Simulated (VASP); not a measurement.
# Si (P-1) in VASP: single point with PBE

Aim: the single point of Si with PBE.

Program: VASP 6.6.1. These are calculated values, not measurements. Logs are shortened: lines on timing, memory, paths and dates and some standing lists are left out, and cuts for length are marked.

## (1) The cell of the first run

The typed cell holds 2 atoms: a = 3.840 Å, b = 3.840 Å, c = 3.840 Å, α = 60.00°, β = 60.00°, γ = 60.00°.

## (2) Single point, PBE (atom 1 (Si) moved by (-0.450, -0.225) A along y and z)

Input file INCAR:

```
PREC = Accurate ; ENCUT = 520
EDIFF = 1E-6 ; ISMEAR = 0
SIGMA = 0.05 ; LREAL = F
LASPH = T ; NELM = 80
ALGO = Normal ; ISIF = 2
LWAVE = F ; LCHARG = F
GGA = PE ; NBANDS = 11
```

Input file KPOINTS:

```
regular mesh
0
Gamma
  10 10 10
```

Input file POSCAR:

```
Si
1.0
    0.0000000000      2.7154700000      2.7154700000
    2.7154700000      0.0000000000      2.7154700000
    2.7154700000      2.7154700000      0.0000000000
Si
2
Direct
    0.3757121235      0.5414292922      0.4585707078
    0.7500000000      0.7500000000      0.7500000000
```

Potentials or basis: VASP PAW PBE potentials, release 64 (Si).

On the command line:

```bash
cat potpaw_PBE.64/Si/POTCAR > POTCAR
mpirun -np 1 vasp_std > vasp.out
```

OUTCAR:

```text
PREC = Accurate
   ENCUT = 520
   EDIFF = 1E-6
   ISMEAR = 0
   LREAL = F
   LASPH = T
   NELM = 80
   ISIF = 2
   GGA = PE

 ion  position               nearest neighbor table
   1  0.376  0.541  0.459-   2 1.99   2 2.27   2 2.53   2 2.76
   2  0.750  0.750  0.750-   1 1.99   1 2.27   1 2.53   1 2.76

  LATTYP: Found a face centered cubic cell.
 ALAT       =     5.4309400000

  Lattice vectors:

 A1 = (   0.0000000000,   2.7154700000,   2.7154700000)
 A2 = (   2.7154700000,   0.0000000000,   2.7154700000)
 A3 = (   2.7154700000,   2.7154700000,   0.0000000000)

Analysis of symmetry for initial positions (statically):
=====================================================================
 Subroutine PRICEL returns:
 Original cell was already a primitive cell.

 Routine SETGRP: Setting up the symmetry group for a
 face centered cubic supercell.

 Subroutine GETGRP returns: Found  2 space group operations
 (whereof  1 operations were pure point group operations)
 out of a pool of 48 trial point group operations.

The static configuration has the point symmetry C_1 .
 The point group associated with its full space group is S_2 .

Analysis of symmetry for dynamics (positions and initial velocities):
=====================================================================
 Subroutine PRICEL returns:
 Original cell was already a primitive cell.

 Routine SETGRP: Setting up the symmetry group for a
 face centered cubic supercell.

 Subroutine GETGRP returns: Found  2 space group operations
 (whereof  1 operations were pure point group operations)
 out of a pool of 48 trial point group operations.

The dynamic configuration has the point symmetry C_1 .
 The point group associated with its full space group is S_2 .

 Subroutine INISYM returns: Found  2 space group operations
 (whereof  1 operations are pure point group operations),
 and found     1 'primitive' translations

----------------------------------------------------------------------------------------

                                     Primitive cell

  volume of cell :      40.0465

  direct lattice vectors                    reciprocal lattice vectors
     0.000000000  2.715470000  2.715470000    -0.184130187  0.184130187  0.184130187
     2.715470000  0.000000000  2.715470000     0.184130187 -0.184130187  0.184130187
     2.715470000  2.715470000  0.000000000     0.184130187  0.184130187 -0.184130187

  length of vectors
     3.840254502  3.840254502  3.840254502     0.318922840  0.318922840  0.318922840

  position of ions in fractional coordinates (direct lattice)
     0.375712124  0.541429292  0.458570708
     0.750000000  0.750000000  0.750000000

  ion indices of the primitive-cell ions
   primitive index   ion index
                 1           1
                 2           2

----------------------------------------------------------------------------------------

 KPOINTS: regular mesh

Automatic generation of k-mesh.
 Grid dimensions read from file:
 generate k-points for:   10   10   10

 Generating k-lattice:

  Cartesian coordinates                     Fractional coordinates (reciprocal lattice)
    -0.018413019  0.018413019  0.018413019     0.100000000  0.000000000  0.000000000
     0.018413019 -0.018413019  0.018413019     0.000000000  0.100000000  0.000000000
     0.018413019  0.018413019 -0.018413019     0.000000000  0.000000000  0.100000000

  Length of vectors
     0.031892284  0.031892284  0.031892284

  Shift w.r.t. Gamma in fractional coordinates (k-lattice)
     0.000000000  0.000000000  0.000000000

 Subroutine IBZKPT returns following result:
 ===========================================

 Found    504 irreducible k-points:

 Following reciprocal coordinates:
            Coordinates               Weight
  0.000000  0.000000  0.000000      1.000000
  0.100000  0.000000  0.000000      2.000000
  0.000000  0.100000  0.000000      2.000000
  0.000000  0.000000  0.100000      2.000000
  0.100000  0.100000  0.100000      2.000000
  0.200000  0.000000  0.000000      2.000000
[... 16 lines left out ...]
  0.000000  0.100000  0.100000      2.000000
  0.100000  0.000000  0.100000      2.000000
 [... further k-points ...]
   k-points           NKPTS =    504   k-points in BZ     NKDIM =    504   number of bands    NBANDS=     11
   number of dos      NEDOS =    301   number of ions     NIONS =      2
   total plane-waves  NPLWV =  27000
   dimension x,y,z NGX =    30 NGY =   30 NGZ =   30
   dimension x,y,z NGXF=    60 NGYF=   60 NGZF=   60
   ions per type =               2
   NGX,Y,Z   is equivalent  to a cutoff of  12.99, 12.99, 12.99 a.u.
   NGXF,Y,Z  is equivalent  to a cutoff of  25.97, 25.97, 25.97 a.u.
 SYSTEM =  unknown system
   PREC   = accura    normal or accurate (medium, high low for compatibility)
   ISTART =      0    job   : 0-new  1-cont  2-samecut
   ICHARG =      2    charge: 1-file 2-atom 10-const
   ISPIN  =      1    spin polarized calculation?
   LNONCOLLINEAR =      F non collinear calculations
   LSORBIT =      F    spin-orbit coupling
   LASPH  =      T    aspherical Exc in radial PAW
   ENCUT  =  520.0 eV  38.22 Ry    6.18 a.u.   7.14  7.14  7.14*2*pi/ulx,y,z
   NELM   =     80;   NELMIN=  2; NELMDL= -5     # of ELM steps
   EDIFF  = 0.1E-05   stopping-criterion for ELM
   LREAL  =      F    real-space projection
   EDIFFG = 0.1E-04   stopping-criterion for IOM
   NSW    =      0    number of steps for IOM
   IBRION =     -1    ionic relax: 0-MD 1-quasi-New 2-CG
   NFREE  =      0    steps in history (QN), initial steepest desc. (CG)
   ISIF   =      2    stress and relaxation
   ISYM   =      2    0-nonsym 1-usesym 2-fastsym
   POTIM  = 0.5000    time-step for ionic-motion
   TEBEG  =    0.0;   TEEND  =   0.0 temperature during run
   PSTRESS=    0.0 pullay stress
   NELECT =       8.0000    total number of electrons
   NUPDOWN=      -1.0000    fix difference up-down
   EMIN   =  10.00;   EMAX   =-10.00  energy-range for DOS
   EFERMI =   0.00;   METHOD = LEGACY
   ISMEAR =     0;   SIGMA  =   0.05  broadening in eV -4-tet -1-fermi 0-gaus
   EFERMI_NEDOS =   21; number of points for ismear=-14 and -15
   IALGO  =     38    algorithm
   IMIX   =      4    mixing-type and parameters
     AMIX     =   0.40;   BMIX     =  1.00
     AMIX_MAG =   1.60;   BMIX_MAG =  1.00
  volume/ion in A,a.u.               =      20.02       135.12
  Fermi-wavevector in a.u.,A,eV,Ry     =   0.957010  1.808487 12.461143  0.915868
  Thomas-Fermi vector in A             =   2.085990
   LORBIT       =      0    0 simple, 1 ext, 2 COOP (PROOUT), +10 PAW based schemes
   GGA     = PE    functional components
   LHFCALC =     F    Hartree Fock is set to
   AEXX    =    0.0000 exact exchange contribution
   IVDW    =     0    specifies the selected vdW correction
   LEPSILON=     F    determine dielectric tensor
   LRPA    =     F    only Hartree local field effects (RPA)
 non-spin polarized calculation
 Gauss-broadening in eV      SIGMA  =   0.05
  energy-cutoff  :      520.00
  volume of cell :       40.05
 maximum number of plane-waves:      1091
 NGX is ok and might be reduce to    30
   NGX = 15   NGY = 15   NGZ = 15

 number of electron       8.0000000 magnetization

 Free energy of the ion-electron system (eV)
  ---------------------------------------------------
  ext. energy  EPLUGINS =         0.00000000
  ---------------------------------------------------
  free energy    TOTEN  =        -9.25894184 eV

  energy without entropy =       -9.25823095  energy(sigma->0) =       -9.25858640

 E-fermi :   6.1765     XC(G=0):  -9.4541

 val. band max:        6.1702333774   @ k =   0.0000   0.3000   0.5000
 cond. band min:       6.1809348859   @ k =   0.1000  -0.2000  -0.1000
 fundamental gap:      0.0107015085
 Fermi energy:         6.1765172522

 k-point     1 :       0.0000    0.0000    0.0000
  band No.  band energies     occupation
      1      -6.3798      2.00000
      2       3.7383      2.00000
      3       6.1888      0.72874
      4       6.9590      0.00000
      5       7.5999      0.00000
      6       8.1960      0.00000
      7       8.8188      0.00000
      8       9.6683      0.00000
      9      12.9587      0.00000
     10      13.3329      0.00000
     11      14.3026      0.00000

 k-point     2 :       0.1000    0.0000    0.0000
  band No.  band energies     occupation
      1      -6.2425      2.00000
      2       3.0593      2.00000
      3       5.7226      2.00000
      4       6.6268      0.00000
      5       8.1255      0.00000
      6       8.5285      0.00000
      7       9.1611      0.00000
      8       9.8571      0.00000
      9      12.5644      0.00000
     10      13.3473      0.00000
     11      14.0363      0.00000

 k-point     3 :       0.0000    0.1000    0.0000
  band No.  band energies     occupation
      1      -6.2582      2.00000
      2       3.5875      2.00000
      3       5.0023      2.00000
      4       6.9962      0.00000
      5       7.4504      0.00000
      6       8.1899      0.00000
      7       9.6600      0.00000
      8      10.1744      0.00000
      9      12.9570      0.00000
     10      13.0806      0.00000
     11      14.4466      0.00000

 k-point     4 :       0.0000    0.0000    0.1000
  band No.  band energies     occupation
      1      -6.2496      2.00000
      2       3.2570      2.00000
      3       5.4958      2.00000
      4       6.7883      0.00000
      5       7.6323      0.00000
      6       8.2908      0.00000
      7       9.3812      0.00000
      8      10.2412      0.00000
      9      12.7706      0.00000
     10      13.1995      0.00000
     11      14.2802      0.00000

 k-point     5 :       0.1000    0.1000    0.1000
  band No.  band energies     occupation
      1      -6.2646      2.00000
      2       3.6416      2.00000
      3       5.4575      2.00000
      4       6.2611      0.01677
      5       7.5812      0.00000
      6       7.9546      0.00000
      7       9.7323      0.00000
      8      10.3289      0.00000
      9      13.0402      0.00000
     10      13.5487      0.00000
     11      14.1642      0.00000
[... 211 lines left out ...]
 k-point    21 :       0.5000    0.5000    0.5000
  band No.  band energies     occupation
      1      -4.6331      2.00000
      2      -0.0174      2.00000
      3       3.2075      2.00000
      4       5.4500      2.00000
      5       6.8777      0.00000
      6       7.3538      0.00000
      7       9.6858      0.00000
      8      12.7191      0.00000
      9      15.8931      0.00000
     10      16.6470      0.00000
     11      17.5588      0.00000

 k-point    22 :       0.1000    0.1000    0.0000
  band No.  band energies     occupation
      1      -6.2108      2.00000
      2       3.2435      2.00000
      3       5.3966      2.00000
      4       6.4172      0.00000
      5       7.2924      0.00000
      6       8.7782      0.00000
      7       9.8020      0.00000
      8       9.9921      0.00000
      9      12.3504      0.00000
     10      13.9089      0.00000
     11      14.2802      0.00000

 k-point    23 :       0.0000    0.1000    0.1000
  band No.  band energies     occupation
      1      -6.2097      2.00000
      2       3.1999      2.00000
      3       5.3839      2.00000
      4       6.5281      0.00000
      5       7.4748      0.00000
      6       8.5756      0.00000
      7       9.6304      0.00000
      8      10.0067      0.00000
      9      12.4965      0.00000
     10      13.7734      0.00000
     11      14.3916      0.00000

 k-point    24 :       0.1000    0.0000    0.1000
  band No.  band energies     occupation
      1      -6.2140      2.00000
      2       3.4404      2.00000
      3       5.1875      2.00000
      4       6.0804      1.99342
      5       7.3276      0.00000
      6       9.1538      0.00000
      7       9.8566      0.00000
      8      10.1172      0.00000
      9      12.4242      0.00000
     10      13.5327      0.00000
     11      14.2950      0.00000

 [... further k-points ...]
[... 5 lines left out ...]
  --------------------------------------------------------------------------------------
  -------------------------------------------------------------------------------------
  Total        4.4079877      0.6975734      3.0962280     -2.8862254      2.1111510     -5.4371075
  in kB      176.3542524     27.9084339    123.8735240   -115.4717640     84.4626782   -217.5271529
  external PRESSURE =     109.3787368 kB  Pullay stress =       0.0000000 kB

 VOLUME and BASIS-vectors are now :
 -----------------------------------------------------------------------------
  energy-cutoff  :      520.00
  volume of cell :       40.05
      direct lattice vectors                 reciprocal lattice vectors
     0.000000000  2.715470000  2.715470000    -0.184130187  0.184130187  0.184130187
     2.715470000  0.000000000  2.715470000     0.184130187 -0.184130187  0.184130187
     2.715470000  2.715470000  0.000000000     0.184130187  0.184130187 -0.184130187

 POSITION                                       TOTAL-FORCE (eV/Angst)
 -----------------------------------------------------------------------------------
      2.71547      2.26547      2.49047        -3.764284      5.037106      3.330656
      4.07320      4.07320      4.07320         3.764284     -5.037106     -3.330656
 -----------------------------------------------------------------------------------
    total drift:                                0.000000     -0.000000     -0.000000

  FREE ENERGIE OF THE ION-ELECTRON SYSTEM (eV)
  ---------------------------------------------------
  free  energy   TOTEN  =        -9.2589418367 eV

  energy  without entropy=       -9.2582309539  energy(sigma->0) =       -9.25858640
```

It took 92 s on 1 thread of Intel Xeon 6975P-C (Granite Rapids), shared host; peak memory 0.29 GiB.

Results:

```
Free energy            : -9.2589 eV
Pressure               : 10.9 GPa
Largest force          : 7.116 eV/Å
Band gap on the k mesh : zero (band 4 reaches 7.14 eV, above the bottom of band 5 at 5.40 eV)
```

Forces on the atoms (eV/Å):
```
Si  -3.764  5.037  3.331
Si   3.764 -5.037 -3.331
```

Stress tensor (GPa, compression positive):
```
 17.64 -11.55 -21.75
-11.55   2.79   8.45
-21.75   8.45  12.39
```

Levels at points of the mesh, in eV from the Fermi level:
```tsv
k point	band 1	band 2	band 3	band 4	band 5	band 6	band 7	band 8	band 9
(0.00, 0.00, 0.00)	-12.56	-2.44	0.01	0.78	1.42	2.02	2.64	3.49	6.78
(0.50, 0.00, 0.00)	-9.38	-9.03	-1.95	-0.71	1.35	2.46	4.42	7.44	8.46
(0.00, 0.50, 0.00)	-10.60	-6.84	-3.02	0.13	0.61	1.12	4.12	6.55	9.64
(0.00, 0.00, 0.50)	-10.20	-7.83	-2.31	-0.07	0.69	1.29	4.67	6.89	9.21
(0.50, 0.50, 0.50)	-10.81	-6.19	-2.97	-0.73	0.70	1.18	3.51	6.54	9.72
(0.50, 0.50, 0.00)	-9.19	-7.84	-3.22	-2.79	-0.49	0.43	9.11	9.34	10.11
(0.00, 0.50, 0.50)	-8.95	-8.19	-3.19	-2.58	-0.46	0.30	9.00	9.05	10.07
(0.50, 0.00, 0.50)	-9.57	-6.97	-4.04	-2.79	-0.77	1.11	9.41	9.77	9.88
```

Caveat: the cell differs from its parent crystal (atom 1 (Si) moved by (-0.450, -0.225) A along y and z); forces of over 1 eV/Å act on the atoms, so gaps and moduli don't describe the material at rest.
